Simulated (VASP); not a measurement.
BaAlGeH: single point with LDA

BaAlGeH:

```xyz
4
Lattice="4.3448 0.0000 0.0000 -2.1724 3.7627 0.0000 0.0000 0.0000 5.2161" Properties=species:S:1:pos:R:3 pbc="T T T"
Ba    0.0000    0.0000    0.0000
Al    2.1724    1.2542    2.8141
Ge    0.0000    2.5085    2.3738
H     2.1724    1.2542    4.5395
```

```yaml
Program: VASP 6.6.1
Task: single point
Functional: LDA
Potentials_or_basis: VASP PAW LDA potentials, release 64 (Ba_sv, Al, Ge_d, H)
Cutoff: 520 eV
k_mesh: 9 × 9 × 6
Occupations: gaussian, width 0.05 eV
Spin: no spin polarisation
```

| Quantity | Value |
| --- | --- |
| Pressure | -2.3 GPa |
| Largest force | 0.108 eV/Å |
| Band gap on the k mesh | 0.70 eV, indirect (least direct gap 1.20 eV) |

Forces in eV/Å, atoms in the order of the input:
```
Ba   0.000  0.000  0.014
Al   0.000  0.000 -0.093
Ge   0.000  0.000 -0.029
H    0.000  0.000  0.108
```

Stress tensor (GPa, compression positive):
```
-2.34  0.00  0.00
 0.00 -2.34  0.00
 0.00  0.00 -2.13
```

Levels at points of the mesh, in eV from the valence-band top:
```csv
k point,band 12,band 13,band 14,band 15,band 16,band 17
"(0.00, 0.00, 0.00)",-0.79,-0.46,-0.46,1.06,3.28,3.28
"(0.00, 0.00, 0.50)",-0.07,-0.07,0.00,1.25,1.89,1.89
```

Run time: 61 s on 1 thread of Intel(R) Xeon(R) Platinum 8259CL CPU @ 2.50GHz (Skylake/Cascade Lake), on a shared host, peak memory 0.26 GiB.

Caveat: spin-orbit coupling is left out, which moves the levels of the heavy elements; an odd mesh through Γ misses points on the zone boundary, where band edges often lie.
